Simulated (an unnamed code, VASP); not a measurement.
# B26P27 (V_B): VASP beside the unnamed code

Aim: how closely do two programs agree when they are given the same cell, functional and k mesh? The cell is taken from a series of runs on this material, whose earlier steps may have relaxed, scaled, displaced or heated it; both programs get it as it stands.

Calculated with the unnamed code; plane waves, with VASP 6.6.1 beside it; r2SCAN.

### Step 1. Starting point

The cell holds 53 atoms: 26 B and 27 P. Cell: a = 9.767 Å, b = 9.767 Å, c = 9.767 Å, α = 60.0°, β = 60.0°, γ = 60.0°. It derives from BP (BP (F-43m)). Nearest the centre at fractional (0.667, 0.333, 0.667): P37 at 1.99 Å, P46 at 2.01 Å, P40 at 2.01 Å, P38 at 2.02 Å, B5 at 3.20 Å, B13 at 3.22 Å, B26 at 3.23 Å, B21 at 3.23 Å.

Structure file:

```xyz
53
Lattice="0.0000 6.9066 6.9066 6.9066 0.0000 6.9066 6.9066 6.9066 0.0000" Properties=species:S:1:pos:R:3 pbc="T T T"
B     6.9122    0.0130    6.9022
B     2.3140    9.2136    6.9016
B    11.5172    4.6215    6.9037
B     2.3096    0.0213    2.3034
B     4.6391    9.2233    9.1697
B     6.9008    4.6205    2.2883
B     4.6082    0.0184    4.5930
B     6.9122    9.2138   11.4959
B     9.2131   11.5034   11.5019
B     0.0051    2.3070    2.3092
B     9.2141    4.6089    9.2044
B    11.5127    6.9110    9.2074
B     9.1855    9.2225    4.6349
B     4.6090    4.6103    4.5973
B     6.8904    6.9002    4.6100
B     4.6043    2.3071    6.9023
B     6.9120    4.6010    6.9019
B     9.2103    6.8971    6.9071
B     0.0077    4.6120    4.6175
B     9.2168    6.9112   11.5026
B     4.6242    9.1852    4.6204
B     2.3108    4.6262    6.8961
B     4.6105    6.8951    6.8829
B    11.5178   11.5037    9.2090
B     6.9186    6.9027    9.1901
B     9.1963    9.1893    9.1815
P     3.4590    3.4638    3.4472
P     5.7672    5.7637    3.4493
P     8.0533    8.0642    3.4701
P     5.7585    3.4543    5.7464
P     8.0621    5.7507    5.7453
P    10.3543    8.0636    5.7541
P     8.0636    3.4530    8.0556
P    10.3648    5.7625    8.0478
P    12.6655    8.0668    8.0568
P     3.4607    5.7642    5.7557
P     5.7726    8.0254    5.7810
P     8.0647   10.4221    5.7825
P     5.7558    5.7507    8.0519
P     8.0655    8.0190    8.0346
P    10.3553   10.3623    8.0520
P     8.0606    5.7616   10.3547
P    10.3661    8.0715   10.3553
P    12.6681   10.3564   10.3764
P     3.4724    8.0625    8.0449
P     5.7714   10.4228    8.0313
P     8.0678   12.6820    8.0577
P     5.7666    8.0663   10.3354
P     8.0586   10.3601   10.3354
P    10.3646   12.6668   10.3545
P     8.0646    8.0667   12.6531
P    10.3772   10.3594   12.6558
P    12.6623   12.6808   12.6532
```

### Step 2. The unnamed code: single point, r2SCAN

The unnamed code runs on its PAW soft_1 files.

A single point takes one fixed geometry, so differences don't come from the geometry; what else differs is listed under the comparison.

input.yaml reads:

```yaml
crystal:
  checkpoint: "../qm1.relax.run"
  host: checkpoint
basis:
  ecutwfc: 500
  xc_grid: 2
hamiltonian:
  xc: r2scan
  pseudopotentials: { kind: paw, paw: { folder: soft_1 } }
kpoints:
  mp_grid: { grid: [2, 2, 2], shift: [0.5, 0.5, 0.5] }
scf:
  occupations: { method: fixed }
  max_iter: 100
output:
  forces: true
  eigenvalues: true
  charged_corrections: { defect_position: [0.666667, 0.333333, 0.666667] }
checkpoint:
  read: "../qm1.relax.run"
  write: "../qm1.point_neutral.run"
  compress: false
  write_wavefunctions: false
  write_every: 100000
magnetization:
  spin_polarized: true
  initial_magnetization: 1
  spin_locking: { lock_magnetization: hard }
```

Launch:

```bash
dft run input.yaml --threads 4 --pin off --max-ram 7536MiB --backend cpu --events-out ev --progress --plain --runs-dir out
```

Numbers of over 12 decimals in the logs are rounded to 6 here.

Log:

```text
Warning: This run holds its total moment fixed (magnetization.spin_locking.lock_magnetization: hard) and mixes its density by anderson or broyden (scf.mixing.algorithm, typed or taken by auto). Slabs with a fixed moment have converged under broyden above another state at the same moment, at the default mixing steps and at smaller ones, and under scf.lower_state_search: standard, light or off a state that such a mixer [...]
checkpoint.read: neither the saved density nor the saved orbitals are used: the state is of another total charge, and does not settle where this run's electrons and spins go. The run starts from its atoms. Which states do: the manual's quickstart, A charge series.
crystal.checkpoint: the structure is that of <dir>, a `relax` run, at its step 7: its result, under r2scan at a charge of -1 e; 53 atoms read, 0 with a starting moment; this deck's charge is 0 e; no density is read with it (checkpoint.read); crystal.structure_sha256 for this input is
Engine: dft, aarch64-unknown-linux-gnu
Pseudopotentials: kind: paw
Pseudopotential: B, paw, valence charge 3, recommended cutoff 500 eV (meta_gga), soft_1/B.paw
Pseudopotential: P, paw, valence charge 5, recommended cutoff 500 eV (meta_gga), soft_1/P.paw
Functional definition: r2SCAN
  parameter k0 = 0.174
  parameter k1 = 0.065
  parameter a1 = 4.9479
  exchange = r2scan_x(k0 = k0, k1 = k1, a1 = a1)
  correlation = r2scan_c
Crystal: 53 atoms, lattice volume = 658.912 Å³
Basis set: ecut = 500 eV, 16625 PW (Γ), exchange–correlation on 144×144×144 points (8 copies of the dense FFT grid, shifted against one another)
Bands: 160, of which v1, the nominal top of the filled ones, is band 107 counted from 1 (106 counted from 0)
Symmetry: 1 space group operations
Space group: P1 (ITA 1), of the structure as read, at distance tolerance 8.7e-5 Å
Magnetic group: BNS 1.1 (UNI 1), of the structure as read, at distance tolerance 8.7e-5 Å
k-points: 4 of 8 (time reversal used)
Non-local potential: B, projectors of the file, l = 0: 2, l = 1: 2, l = 2: 1
Non-local potential: P, projectors of the file, l = 0: 2, l = 1: 2, l = 2: 1
PAW form: soft (Blöchl's): semilocal exchange-correlation on the pseudo side does not see the compensation charge
PAW frozen core: B, regenerated for the run's functional (the file was generated under x = pbe(κ = 0.804, μ = 0.219515), c = pbe(β = 0.066725))
PAW frozen core: P, regenerated for the run's functional (the file was generated under x = pbe(κ = 0.804, μ = 0.219515), c = pbe(β = 0.066725))
PAW one-centre angular grid: B, 302 points (default); XC on 223 of its mesh's 2233 points in the sphere
PAW one-centre angular grid: P, 302 points (default); XC on 160 Gauss nodes
Initial density: superposition of atomic densities (chi_scale 0.1, normalization cell)
Starting moments: Σ|m| = 1 μB on 53 of 53 sites
Initial wavefunctions: pseudopotential atomic-orbital guess
Functional: x = r2scan, c = r2scan; τ floored in thin density (d = 2e-4 eV/Å³)
SCF iter   1: F=—  HF=-24597.400174 eV  |F-HF|=—  |Δ(HF+E_count)|=         —  Δρ=3.89e-2 (↑3.85e-2 ↓3.89e-2)  dr2=4.31e1  dr2_τ=1.20e0  dr2_m=3.53e-2  M=1.000 μB ∫|m|=1.004 μB  β_m=1.20  ethr=3.10e-3  ⟨swp⟩=5.0  Hψ=4917  notcnv=0  defer=398
preconditioner: auto → Resta (q_TF=auto, 2.260 Å⁻¹)  ε∞=4.5  [insulator: Δε(μ)=0.014 eV  Ē_g=11.289 eV  n_scr=136 (ndim 8)  ℏωp=21.1 eV  f_vac=0.000  ε∞_Penn≈4.5]
spin=Collinear: Resta preconditioning applied to the charge; magnetization (m = ρ↑ − ρ↓) channel mixes plain (no charge-response kernel on spin).
SCF iter   2: F=—  HF=-24591.787248 eV  |F-HF|=—  |Δ(HF+E_count)|=    5.61e0  Δρ=2.67e-2 (↑2.66e-2 ↓2.67e-2)  dr2=1.91e1  dr2_τ=3.99e-2  dr2_m=1.54e-3  M=1.000 μB ∫|m|=1.061 μB  β_m=1.20  ethr=3.10e-3  ⟨swp⟩=2.2  Hψ=2098  notcnv=0  defer=408  κ⁻¹=1.0e0(r=1)
SCF iter   3: F=—  HF=-24589.194048 eV  |F-HF|=—  |Δ(HF+E_count)|=    2.59e0  Δρ=9.78e-3 (↑9.72e-3 ↓9.78e-3)  dr2=2.29e0  dr2_τ=8.56e-3  dr2_m=6.26e-4  M=1.000 μB ∫|m|=1.135 μB  β_m=1.20  ethr=3.10e-3  ⟨swp⟩=2.1  Hψ=1792  notcnv=0  defer=407  κ⁻¹=6.2e-2(r=2)
SCF iter   4: F=—  HF=-24589.144943 eV  |F-HF|=—  |Δ(HF+E_count)|=   4.91e-2  Δρ=4.92e-3 (↑4.90e-3 ↓4.92e-3)  dr2=6.78e-1  dr2_τ=1.96e-3  dr2_m=1.22e-4  M=1.000 μB ∫|m|=1.122 μB  β_m=1.20  ethr=1.08e-3  ⟨swp⟩=2.0  Hψ=1490  notcnv=0  defer=410  κ⁻¹=8.0e-3(r=3)
[...]
atom   3  B     -0.00374750    -0.00395911    -0.01791412
  atom   4  P     -0.34862079     0.00779624     0.03108202
  atom   5  B      0.11363710    -0.12894265    -0.37574632
  atom   6  P     -0.00127361     0.04727749    -0.07345323
  atom   7  B      0.02152187    -0.06153767     0.03097881
  atom   8  P      0.03647838    -0.02813099     0.03481045
  atom   9  B      0.01731291    -0.17472416    -0.04482304
  atom  10  P     -0.01407734    -0.10846815     0.04653168
  atom  11  B      0.27602309    -0.09671190    -0.10415467
  atom  12  P      0.10396336     0.03393183     0.03361499
  atom  13  B     -0.04476242    -0.04831299    -0.05001570
  atom  14  P     -0.00200365    -0.01435812     0.00378806
  atom  15  B     -0.00694287     0.00016111    -0.03046045
  atom  16  P     -0.00175813     0.00006279     0.46525081
  atom  17  B      0.03642230     0.03256666    -0.06512293
  atom  18  P      0.03124067     0.02654854    -0.00358173
  atom  19  B     -0.01589329    -0.00422595    -0.00801305
  atom  20  P      0.02525135     0.00282672    -0.36752073
  atom  21  B     -0.03863832    -0.03494476    -0.04764206
  atom  22  P     -0.36274405    -0.09539009    -0.51239751
  atom  23  B      0.02617205     0.01959757    -0.05987067
  atom  24  P      0.24402295     0.04190940    -0.41396338
  atom  25  B     -0.04562834    -0.16714922     0.00979347
  atom  26  P      0.04289635    -0.10641140    -0.00766813
[...]
atom  46  P     -0.02168360    -0.02330578     0.11888188
  atom  47  P      0.01331800     0.01494815     0.01160585
  atom  48  B     -0.06332091     0.03054268     0.03511579
  atom  49  P     -0.00830418     0.02750474     0.03337261
  atom  50  B     -0.31281602     0.08261797    -0.08303849
  atom  51  P     -0.10782292    -0.01324345     0.05603512
  atom  52  B     -0.06693191     0.21575460    -0.07765514
  atom  53  P      0.03081091     0.12370894     0.03346333
  max |Σ_I F_I| component: 2.64e-3 eV/Å
--- Band table (eV; the first three rows and the last of 8) ---
  k-point 0 ↑: bands = [... 103 lower, 7.8580, 7.8924, 8.2396, 8.8786, 9.0890, 10.3742, 10.4158, 10.4329, ... 49 higher]
  k-point 1 ↑: bands = [... 103 lower, 7.2770, 7.6382, 7.8524, 8.4884, 8.7077, 10.3474, 11.1325, 11.2410, ... 49 higher]
  k-point 2 ↑: bands = [... 103 lower, 7.1948, 7.6510, 7.7601, 8.4869, 8.9027, 10.3184, 11.0898, 11.2295, ... 49 higher]
  k-point 3 ↓: bands = [... 103 lower, 7.3746, 7.6772, 7.9717, 8.8666, 9.1207, 10.3604, 11.1355, 11.2519, ... 49 higher]
```

Run time: 1.9 min. Hardware: 4 threads of Arm Neoverse V1, shared host; peak memory 3.2 GiB.

### Step 3. VASP: single point, r2SCAN

The same cell, functional and mesh now go to VASP, with its own data sets.

Lines of VASP's logs that name or quote its potential files are left out.

INCAR reads:

```
SYSTEM = B26P27
PREC = Accurate
ENCUT = 460
EDIFF = 1E-06
NELM = 200
ISMEAR = 0
SIGMA = 0.01
LREAL = Auto
ALGO = Normal
METAGGA = R2SCAN
LASPH = .TRUE.
NBANDS = 144
ISPIN = 2
MAGMOM = 0 -0 0.01 0 -0 0.01 0 -0 0 -0 -0 -0 0 -0 0.01 -0 -0 0.01 0.01 -0 0.02 0.01 0.01 0 0 0.02 0 0.02 0 0 0 0 0 0.01 0 0.01 0.13 0.01 0 0.08 -0 0.01 0.02 0 0 0.03 -0 0 0 -0 0 0 -0
LORBIT = 11
LWAVE = .FALSE.
LCHARG = .FALSE.
ISIF = 2
ISYM = 0
NUPDOWN = 1
GGA_COMPAT = .FALSE.
LMIXTAU = .TRUE.
KPAR = 4
```

POSCAR reads:

```
B26P27
1.0
    0.0000000000      6.9066245691      6.9066245691
    6.9066245691      0.0000000000      6.9066245691
    6.9066245691      6.9066245691      0.0000000000
B P
26 27
Direct
    0.0002221482      0.9991429928      0.0016651370
    0.9991260450      0.0001432638      0.3348921066
    0.0005751403      0.9989977466      0.6685675840
    0.0010915837      0.3324101039      0.0019936170
    0.9957085782      0.3319616804      0.3397225863
    0.0005827916      0.3307352741      0.6684162680
    0.0002357728      0.6647836018      0.0024275424
    0.9988520883      0.6656156098      0.3351950442
    0.9984718315      0.6668669536      0.6670867448
    0.3338127687      0.0005333515      0.0002087017
    0.3329514007      0.9997334447      0.3343695804
    0.3334320821      0.9997004178      0.6672044566
    0.3382192263      0.3328617326      0.9970901660
    0.3329100132      0.3327249904      0.3346124982
    0.3344488188      0.3330196511      0.6646275316
    0.3333827155      0.6659857663      0.0006632265
    0.3323562393      0.6669622507      0.3338098139
    0.3325693402      0.6674946592      0.6660562943
    0.6676046292      0.0009562981      0.0001554754
    0.6658113901      0.9996360639      0.3348554706
    0.6646738256      0.0043004010      0.6652312077
    0.6668577500      0.3316115051      0.0029588227
    0.6636767437      0.3328946083      0.3346592987
    0.6656526032      0.6677004156      0.9999519195
    0.6641624137      0.6664607901      0.3352742557
    0.6641752773      0.6651973613      0.6663285617
    0.2499053206      0.2492051557      0.2516163601
    0.2494509630      0.2499654198      0.5850650793
    0.2520118266      0.2504214185      0.9155985890
    0.2491892038      0.5828198943      0.2509471869
    0.2485976706      0.5832552834      0.5840378380
    0.2507313855      0.5824003518      0.9167852184
    0.2493945014      0.9169568388      0.2505582388
    0.2494380454      0.9157885533      0.5849123944
    0.2503474249      0.9161811252      0.9176381857
    0.5834360724      0.2499197965      0.2511514746
    0.5816010655      0.2554284212      0.5803806845
    0.5892763207      0.2479591052      0.9197189989
    0.5825467783      0.5832759117      0.2500936365
    0.5782938874      0.5850261222      0.5827690813
    0.5834283669      0.5824143803      0.9169199267
    0.5831793859      0.9160585932      0.2510274129
    0.5835536964      0.9157793363      0.5851091484
    0.5838432313      0.9185474585      0.9156433891
    0.9146985048      0.2501095514      0.2526602904
    0.9181587696      0.2446792791      0.5909464216
    0.9173769764      0.2492846786      0.9188360994
    0.9147085489      0.5817364142      0.2532012164
    0.9148352594      0.5816139577      0.5851812024
    0.9162705367      0.5829461115      0.9177300024
    0.9161667931      0.9158565990      0.2518018095
    0.9149179363      0.9174993309      0.5850033163
    0.9173575613      0.9146772215      0.9186794652
```

KPOINTS reads:

```
Points of the shifted mesh
8
Reciprocal
 0.2500000000  0.2500000000  0.2500000000 1
 0.2500000000  0.2500000000  0.7500000000 1
 0.2500000000  0.7500000000  0.2500000000 1
 0.2500000000  0.7500000000  0.7500000000 1
 0.7500000000  0.2500000000  0.2500000000 1
 0.7500000000  0.2500000000  0.7500000000 1
 0.7500000000  0.7500000000  0.2500000000 1
 0.7500000000  0.7500000000  0.7500000000 1
```

Potentials, in the order of the species: B and P (PBE family, release 64).

Launch:

```bash
mpirun -np 8 vasp_std
```

Log:

```text
[banner, memory and clock lines left out]
running    8 mpi-ranks, on    1 nodes
[...]
|                                                                             |
|           W    W    AA    RRRRR   N    N  II  N    N   GGGG   !!!           |
|           W    W   A  A   R    R  NN   N  II  NN   N  G    G  !!!           |
|           W    W  A    A  R    R  N N  N  II  N N  N  G       !!!           |
|           W WW W  AAAAAA  RRRRR   N  N N  II  N  N N  G  GGG   !            |
|           WW  WW  A    A  R   R   N   NN  II  N   NN  G    G                |
|           W    W  A    A  R    R  N    N  II  N    N   GGGG   !!!           |
|                                                                             |
|     For optimal performance we recommend to set                             |
|       NCORE = 2 up to number-of-cores-per-socket                            |
|     NCORE specifies how many cores store one orbital (NPAR=cpu/NCORE).      |
|     This setting can greatly improve the performance of VASP for DFT.       |
[...]
|                                                                             |
|     You enforced a specific xc type in the INCAR file but a different       |
|     [... a line on the potential file left out ...]
|     I HOPE YOU KNOW WHAT YOU ARE DOING!                                     |
|                                                                             |

 LDA part: xc-table for (None), standard interpolation
 POSCAR, INCAR and KPOINTS ok, starting setup
[...]
entering main loop
       N       E                     dE             d eps       ncg     rms          rms(c)
DAV:   1     0.510015113389E+03    0.51002E+03   -0.89091E+04  4608   0.123E+03
DAV:   2    -0.438044738694E+03   -0.94806E+03   -0.89771E+03  5552   0.217E+02
DAV:   3    -0.501623121743E+03   -0.63578E+02   -0.62556E+02  5688   0.531E+01
DAV:   4    -0.503130429984E+03   -0.15073E+01   -0.14952E+01  5736   0.869E+00
[...]
DAV:  16    -0.455096305949E+03   -0.21152E-04   -0.49409E-05  5176   0.165E-02    0.112E-02
DAV:  17    -0.455096326562E+03   -0.20613E-04   -0.86166E-06  5328   0.105E-02    0.929E-03
DAV:  18    -0.455096326049E+03    0.51306E-06   -0.78845E-07  3144   0.269E-03
   1 F= -.45509633E+03 E0= -.45509632E+03  d E =-.299911E-05  mag=     1.0000
```

Parts of OUTCAR (step 3):

```text
  FREE ENERGIE OF THE ION-ELECTRON SYSTEM (eV)
  ---------------------------------------------------
  free  energy   TOTEN  =      -455.0963260487 eV

  energy  without entropy=     -455.0963230496  energy(sigma->0) =     -455.09632455

 magnetization (x)
# of ion       s       p       d       tot
------------------------------------------
    1        0.000  -0.000   0.000  -0.000
    2       -0.000  -0.001   0.000  -0.001
    3        0.001   0.008   0.000   0.009
    4        0.000  -0.000   0.000  -0.000
    5       -0.000  -0.003   0.000  -0.003
    6        0.002   0.012   0.000   0.014
    7        0.000   0.000   0.000   0.001
    8        0.000   0.000   0.000   0.000
    9       -0.000  -0.000   0.000  -0.000
   10       -0.000  -0.000   0.000  -0.000
   11       -0.000  -0.002   0.000  -0.002
   12       -0.000  -0.002   0.000  -0.002
   13        0.001   0.001   0.000   0.001
[...]
--------------------------------------------------
tot          0.074   0.502   0.000   0.576

[... 1 further part left out ...]
```

The run ends at a pressure of -7.34 GPa, with forces up to 0.69 eV/Å.

### Step 4. Differences

Known differences besides the potentials themselves: VASP starts from the moments at which the unnamed code ended; VASP keeps PBE cores, the unnamed code makes them for the functional; fixed occupations in the unnamed code, narrow Gaussian smearing in VASP; the cutoff is 500 eV in the unnamed code and 460 eV in VASP (PREC = Accurate, projectors in real space); site moments are counted in spheres of each program's own size. Total energies have different zeros and are not compared.

Both answers:

```csv
quantity,unnamed code,VASP,difference
"total moment, fixed by the input (μB)",1.00,1.00,0.00
moment on P37 (μB),0.13,0.20,-0.07
moment on P40 (μB),0.08,0.10,-0.02
moment on P46 (μB),0.03,0.09,-0.06
```

Forces on 7 of the 53 atoms, those with the largest forces and the largest differences (eV/Å; atoms numbered as in POSCAR):

```csv
atom,"unnamed code x, y, z","VASP x, y, z"
B25,"-0.313, 0.083, -0.083","-0.399, 0.150, -0.136"
P34,"-0.002, 0.000, 0.465","0.020, -0.035, 0.441"
P37,"-0.363, -0.095, -0.512","-0.426, -0.096, -0.535"
P38,"0.244, 0.042, -0.414","0.392, -0.035, -0.368"
P40,"0.287, -0.001, 0.478","0.412, 0.032, 0.432"
P42,"0.358, -0.002, 0.024","0.449, -0.043, 0.057"
P46,"-0.241, 0.044, 0.432","-0.308, -0.016, 0.448"
```

The forces differ by 28 meV/Å r.m.s., which is 18.3 % of the r.m.s. force of 0.153 eV/Å (both taken over all components).

### Step 5. Summary of results

```yaml
r_m_s_force_difference_single_point_r2scan: 28 meV/Å
```

In words: The r.m.s. force difference is 28 meV/Å (single point, r2SCAN), beyond the 12 meV/Å picked in this series as the mark of a large difference. What causes the difference of the single point, r2SCAN pair stays open here. How closely two codes agree says nothing of how well the functional describes the real material.

[Lines on the potential files, build, host, timing and source positions are cut from VASP's logs without a mark.]

[Logs are printed without paths, hosts, clocks, repeated set-up lines and the standing remarks that a program may print on its own settings, such as how far it seeks lower states.]

[Hosts, paths, dates, database ids (printed as entryN), source tags and the programs' standing remarks are cut or masked in the printed files.]

[VASP runs that did not converge can be left out without a line of their own.]
